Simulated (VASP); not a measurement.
# GaN (F-43m) in VASP: single point with r2SCANh

Aim: the single point of GaN with r2SCANh.

Program: VASP 6.6.1. These are calculated values, not measurements. Logs are shortened: lines on timing, memory, paths and dates and some standing lists are left out, and cuts for length are marked.

## Step 1: The cell of the first run

Symmetry: F-43m, No. 216, cubic system. The conventional cell has a = 4.507 Å, b = 4.507 Å, c = 4.507 Å, α = 90.00°, β = 90.00°, γ = 90.00°. Ga (site symmetry -43m) has 4 N at 1.95 Å within 2.6 Å. N (site symmetry -43m) has 4 Ga at 1.95 Å within 2.6 Å.

## Step 2: Single point, r2SCANh

File POSCAR:

```
GaN
1.0
    0.0000000000      2.2535006075      2.2535006075
    2.2535006075      0.0000000000      2.2535006075
    2.2535006075      2.2535006075      0.0000000000
Ga N
1 1
Direct
    0.0000000000      0.0000000000      0.0000000000
    0.7500000000      0.7500000000      0.7500000000
```

File INCAR.step1:

```
SYSTEM = GaN
PREC = Accurate ; ENCUT = 520
EDIFF = 1E-5 ; ISMEAR = 0
SIGMA = 0.02 ; LREAL = .False.
LASPH = .True. ; NELM = 60
ALGO = Normal ; ISIF = 2
LWAVE = .True. ; LCHARG = .False.
GGA = PE ; NBANDS = 16
LUSENCCL = .False.
```

File INCAR.step2:

```
SYSTEM = GaN
PREC = Accurate ; ENCUT = 520
EDIFF = 1E-7 ; ISMEAR = 0
SIGMA = 0.02 ; LREAL = .False.
LASPH = .True. ; NELM = 60
ALGO = Normal ; ISIF = 2
LWAVE = .False. ; LCHARG = .False.
METAGGA = R2SCAN ; LHFCALC = .True.
AEXX = 0.1 ; LMIXTAU = .True.
PRECFOCK = Normal ; ISTART = 1
NBANDS = 16 ; LUSENCCL = .False.
```

File KPOINTS:

```
Automatic mesh
0
Gamma
  6 6 6
  0 0 0
```

Potentials or basis: VASP PAW PBE potentials, release 64 (Ga_d, N).

Run with:

```
$ cat potpaw_PBE.64/Ga_d/POTCAR potpaw_PBE.64/N/POTCAR > POTCAR
$ cp INCAR.step1 INCAR
$ mpirun -np 1 vasp_std > vasp.out
$ cp INCAR.step2 INCAR
$ mpirun -np 1 vasp_std > vasp.out
```

OUTCAR:

```text
SYSTEM = GaN
   PREC = Accurate
   ENCUT = 520
   EDIFF = 1E-7
   ISMEAR = 0
   LREAL = .False.
   LASPH = .True.
   NELM = 60
   ISIF = 2
   METAGGA = R2SCAN
   LHFCALC = .True.
   AEXX = 0.1
   PRECFOCK = Normal
   ISTART = 1

 ion  position               nearest neighbor table
   1  0.000  0.000  0.000-   2 1.95   2 1.95   2 1.95   2 1.95
   2  0.750  0.750  0.750-   1 1.95   1 1.95   1 1.95   1 1.95

  LATTYP: Found a face centered cubic cell.
 ALAT       =     4.5070012150

  Lattice vectors:

 A1 = (   0.0000000000,   2.2535006075,   2.2535006075)
 A2 = (   2.2535006075,   0.0000000000,   2.2535006075)
 A3 = (   2.2535006075,   2.2535006075,   0.0000000000)

Analysis of symmetry for initial positions (statically):
=====================================================================
 Subroutine PRICEL returns:
 Original cell was already a primitive cell.

 Routine SETGRP: Setting up the symmetry group for a
 face centered cubic supercell.

 Subroutine GETGRP returns: Found 24 space group operations
 (whereof 24 operations were pure point group operations)
 out of a pool of 48 trial point group operations.

The static configuration has the point symmetry T_d .

Analysis of symmetry for dynamics (positions and initial velocities):
=====================================================================
 Subroutine PRICEL returns:
 Original cell was already a primitive cell.

 Routine SETGRP: Setting up the symmetry group for a
 face centered cubic supercell.

 Subroutine GETGRP returns: Found 24 space group operations
 (whereof 24 operations were pure point group operations)
 out of a pool of 48 trial point group operations.

The dynamic configuration has the point symmetry T_d .

 Subroutine INISYM returns: Found 24 space group operations
 (whereof 24 operations are pure point group operations),
 and found     1 'primitive' translations

----------------------------------------------------------------------------------------

                                     Primitive cell

  volume of cell :      22.8877

  direct lattice vectors                    reciprocal lattice vectors
     0.000000000  2.253500607  2.253500607    -0.221877020  0.221877020  0.221877020
     2.253500607  0.000000000  2.253500607     0.221877020 -0.221877020  0.221877020
     2.253500607  2.253500607  0.000000000     0.221877020  0.221877020 -0.221877020

  length of vectors
     3.186931122  3.186931122  3.186931122     0.384302272  0.384302272  0.384302272

  position of ions in fractional coordinates (direct lattice)
     0.000000000  0.000000000  0.000000000
     0.750000000  0.750000000  0.750000000

  ion indices of the primitive-cell ions
   primitive index   ion index
                 1           1
                 2           2

----------------------------------------------------------------------------------------

 KPOINTS: Automatic mesh

Automatic generation of k-mesh.
 Grid dimensions read from file:
 generate k-points for:    6    6    6

 Generating k-lattice:

  Cartesian coordinates                     Fractional coordinates (reciprocal lattice)
    -0.036979503  0.036979503  0.036979503     0.166666667  0.000000000  0.000000000
     0.036979503 -0.036979503  0.036979503     0.000000000  0.166666667  0.000000000
     0.036979503  0.036979503 -0.036979503     0.000000000  0.000000000  0.166666667

  Length of vectors
     0.064050379  0.064050379  0.064050379

  Shift w.r.t. Gamma in fractional coordinates (k-lattice)
     0.000000000  0.000000000  0.000000000

 Subroutine IBZKPT returns following result:
 ===========================================

 Found     16 irreducible k-points:

 Following reciprocal coordinates:
            Coordinates               Weight
  0.000000  0.000000  0.000000      1.000000
  0.166667  0.000000  0.000000      8.000000
  0.333333  0.000000  0.000000      8.000000
  0.500000  0.000000  0.000000      4.000000
  0.166667  0.166667  0.000000      6.000000
  0.333333  0.166667  0.000000     24.000000
[... 8 lines left out ...]
 -0.333333  0.333333  0.166667     24.000000
 -0.333333  0.500000  0.166667     12.000000
   k-points           NKPTS =     16   k-points in BZ     NKDIM =    216   number of bands    NBANDS=     16
   number of dos      NEDOS =    301   number of ions     NIONS =      2
   total plane-waves  NPLWV =  13824
   dimension x,y,z NGX =    24 NGY =   24 NGZ =   24
   dimension x,y,z NGXF=    48 NGYF=   48 NGZF=   48
   ions per type =               1   1
   NGX,Y,Z   is equivalent  to a cutoff of  12.52, 12.52, 12.52 a.u.
   NGXF,Y,Z  is equivalent  to a cutoff of  25.04, 25.04, 25.04 a.u.
 SYSTEM =  GaN
   PREC   = accura    normal or accurate (medium, high low for compatibility)
   ISTART =      1    job   : 0-new  1-cont  2-samecut
   ICHARG =      0    charge: 1-file 2-atom 10-const
   ISPIN  =      1    spin polarized calculation?
   LNONCOLLINEAR =      F non collinear calculations
   LSORBIT =      F    spin-orbit coupling
   LASPH  =      T    aspherical Exc in radial PAW
   ENCUT  =  520.0 eV  38.22 Ry    6.18 a.u.   5.93  5.93  5.93*2*pi/ulx,y,z
   NELM   =     60;   NELMIN=  2; NELMDL=  0     # of ELM steps
   EDIFF  = 0.1E-06   stopping-criterion for ELM
   LREAL  =      F    real-space projection
   EDIFFG = 0.1E-05   stopping-criterion for IOM
   NSW    =      0    number of steps for IOM
   IBRION =     -1    ionic relax: 0-MD 1-quasi-New 2-CG
   NFREE  =      0    steps in history (QN), initial steepest desc. (CG)
   ISIF   =      2    stress and relaxation
   ISYM   =      3    0-nonsym 1-usesym 2-fastsym
   POTIM  = 0.5000    time-step for ionic-motion
   TEBEG  =    0.0;   TEEND  =   0.0 temperature during run
   PSTRESS=    0.0 pullay stress
   NELECT =      18.0000    total number of electrons
   NUPDOWN=      -1.0000    fix difference up-down
   EMIN   =  10.00;   EMAX   =-10.00  energy-range for DOS
   EFERMI =   0.00;   METHOD = LEGACY
   ISMEAR =     0;   SIGMA  =   0.02  broadening in eV -4-tet -1-fermi 0-gaus
   EFERMI_NEDOS =   21; number of points for ismear=-14 and -15
   IALGO  =     38    algorithm
   IMIX   =      1    mixing-type and parameters
     AMIX     =   0.40;   BMIX     =  1.00
     AMIX_MAG =   1.60;   BMIX_MAG =  1.00
  volume/ion in A,a.u.               =      11.44        77.23
  Fermi-wavevector in a.u.,A,eV,Ry     =   1.511117  2.855596 31.068543  2.283473
  Thomas-Fermi vector in A             =   2.621216
   LORBIT       =      0    0 simple, 1 ext, 2 COOP (PROOUT), +10 PAW based schemes
   METAGGA = R2SCAN    functional components
   LHFCALC =     T    Hartree Fock is set to
   PRECFOCK=normal    Normal, Fast or Accurate (Low or Medium for compatibility)
   ENCUT4O =  -1.0   cutoff for four orbital integrals eV
   NKREDX  =     1    reduce k-point grid by
   NKREDY  =     1    reduce k-point grid by
   NKREDZ  =     1    reduce k-point grid by
   AEXX    =    0.1000 exact exchange contribution
   HFSCREEN=    0.0000 screening length (either q_TF or 0.3 A-1)
   HFSCREENC=   0.0000 screening length for correlation (either q_TF or 0.3 A-1)
   ENCUTFOCK=  -1.0 apply spherical cutoff to Coloumb kernel
   IVDW    =     0    specifies the selected vdW correction
   LEPSILON=     F    determine dielectric tensor
   LRPA    =     F    only Hartree local field effects (RPA)
 non-spin polarized calculation
 Gauss-broadening in eV      SIGMA  =   0.02
  energy-cutoff  :      520.00
  volume of cell :       22.89
 maximum number of plane-waves:       636
  NGX = 18; NGY = 18; NGZ = 18

 number of electron      18.0000004 magnetization

 Free energy of the ion-electron system (eV)
  ---------------------------------------------------
  ext. energy  EPLUGINS =         0.00000000
  ---------------------------------------------------
  free energy    TOTEN  =       -22.36662437 eV

  energy without entropy =      -22.36662437  energy(sigma->0) =      -22.36662437

 E-fermi :   4.6940     XC(G=0): -11.4906

 val. band max:        4.5828149335   @ k =   0.0000   0.0000   0.0000
 cond. band min:       7.4298087060   @ k =   0.0000   0.0000   0.0000
 fundamental gap:      2.8469937725
 Fermi energy:         4.6939785340

 k-point     1 :       0.0000    0.0000    0.0000
  band No.  band energies     occupation
      1     -12.6501      2.00000
      2     -10.0820      2.00000
      3     -10.0820      2.00000
      4     -10.0820      2.00000
      5      -9.7392      2.00000
      6      -9.7392      2.00000
[... 8 lines left out ...]
     15      25.1494      0.00000
     16      25.1494      0.00000

 k-point     2 :       0.1667    0.0000    0.0000
  band No.  band energies     occupation
      1     -12.3718      2.00000
      2     -10.0475      2.00000
      3     -10.0475      2.00000
      4      -9.9318      2.00000
      5      -9.7406      2.00000
      6      -9.7406      2.00000
[... 8 lines left out ...]
     15      23.0486      0.00000
     16      23.0486      0.00000

 k-point     3 :       0.3333    0.0000    0.0000
  band No.  band energies     occupation
      1     -11.9206      2.00000
      2      -9.9989      2.00000
      3      -9.9989      2.00000
      4      -9.7208      2.00000
      5      -9.7207      2.00000
      6      -9.2217      2.00000
[... 8 lines left out ...]
     15      23.9665      0.00000
     16      23.9666      0.00000

 k-point     4 :       0.5000    0.0000    0.0000
  band No.  band energies     occupation
      1     -11.7756      2.00000
      2      -9.9875      2.00000
      3      -9.9875      2.00000
      4      -9.6968      2.00000
      5      -9.6967      2.00000
      6      -8.4531      2.00000
[... 8 lines left out ...]
     15      26.2575      0.00000
     16      26.2576      0.00000

 k-point     5 :       0.1667    0.1667    0.0000
  band No.  band energies     occupation
      1     -12.2840      2.00000
      2     -10.0123      2.00000
      3     -10.0123      2.00000
      4      -9.9440      2.00000
      5      -9.7455      2.00000
      6      -9.7202      2.00000
[... 8 lines left out ...]
     15      26.7915      0.00000
     16      27.1170      0.00000

 k-point     6 :       0.3333    0.1667    0.0000
  band No.  band energies     occupation
      1     -11.9126      2.00000
      2      -9.9787      2.00000
      3      -9.9504      2.00000
      4      -9.8208      2.00000
      5      -9.7004      2.00000
      6      -9.3219      2.00000
[... 8 lines left out ...]
     15      25.8242      0.00000
     16      26.3612      0.00000
[... 115 lines left out ...]
 k-point    13 :       0.5000    0.5000    0.0000
  band No.  band energies     occupation
      1     -11.6109      2.00000
      2      -9.9641      2.00000
      3      -9.7761      2.00000
      4      -9.7761      2.00000
      5      -9.6629      2.00000
      6      -8.0110      2.00000
[... 8 lines left out ...]
     15      28.2942      0.00000
     16      30.9007      0.00000

 k-point    14 :       0.5000    0.3333    0.1667
  band No.  band energies     occupation
      1     -11.7115      2.00000
      2      -9.9380      2.00000
      3      -9.9126      2.00000
      4      -9.8050      2.00000
      5      -9.7032      2.00000
      6      -8.5588      2.00000
[... 8 lines left out ...]
     15      26.3337      0.00000
     16      28.9930      0.00000

 k-point    15 :      -0.3333    0.3333    0.1667
  band No.  band energies     occupation
      1     -11.6429      2.00000
      2      -9.9471      2.00000
      3      -9.8842      2.00000
      4      -9.7698      2.00000
      5      -9.7184      2.00000
      6      -7.9526      2.00000
[... 8 lines left out ...]
     15      25.2451      0.00000
     16      29.4567      0.00000

 k-point    16 :      -0.3333    0.5000    0.1667
  band No.  band energies     occupation
      1     -11.6099      2.00000
      2      -9.9241      2.00000
      3      -9.8724      2.00000
      4      -9.7632      2.00000
      5      -9.7009      2.00000
      6      -7.8055      2.00000
[... 8 lines left out ...]
     15      27.0946      0.00000
     16      29.6586      0.00000

------------------------ aborting loop because EDIFF is reached ----------------------------------------

  FORCE on cell =-STRESS in cart. coord.  units (eV):
  Direction    XX          YY          ZZ          XY          YZ          ZX
  --------------------------------------------------------------------------------------
  -------------------------------------------------------------------------------------
  Total       -0.2483037     -0.2483037     -0.2483037     -0.0000000     -0.0000000     -0.0000000
  in kB      -17.3816408    -17.3816408    -17.3816408     -0.0000000     -0.0000000     -0.0000000
  external PRESSURE =     -17.3816408 kB  Pullay stress =       0.0000000 kB

 VOLUME and BASIS-vectors are now :
 -----------------------------------------------------------------------------
  energy-cutoff  :      520.00
  volume of cell :       22.89
      direct lattice vectors                 reciprocal lattice vectors
     0.000000000  2.253500607  2.253500607    -0.221877020  0.221877020  0.221877020
     2.253500607  0.000000000  2.253500607     0.221877020 -0.221877020  0.221877020
     2.253500607  2.253500607  0.000000000     0.221877020  0.221877020 -0.221877020

 POSITION                                       TOTAL-FORCE (eV/Angst)
 -----------------------------------------------------------------------------------
      0.00000      0.00000      0.00000        -0.000000     -0.000000     -0.000000
      3.38025      3.38025      3.38025         0.000000      0.000000      0.000000
 -----------------------------------------------------------------------------------
    total drift:                               -0.000048     -0.000009     -0.000025

  FREE ENERGIE OF THE ION-ELECTRON SYSTEM (eV)
  ---------------------------------------------------
  free  energy   TOTEN  =       -22.3666243653 eV

  energy  without entropy=      -22.3666243653  energy(sigma->0) =      -22.36662437
```

It took 48 min on 1 × NVIDIA H100 80GB with 1 thread of AMD EPYC 7R13 (Zen 3), shared host; peak memory 1.2 GiB.

Results:

| Property | Result |
| --- | --- |
| Free energy | -22.3666 eV |
| Pressure | -1.7 GPa |
| Band gap on the k mesh | 2.85 eV |

Caveat: the PAW data sets were made with another functional, which shifts forces and pressure a little.
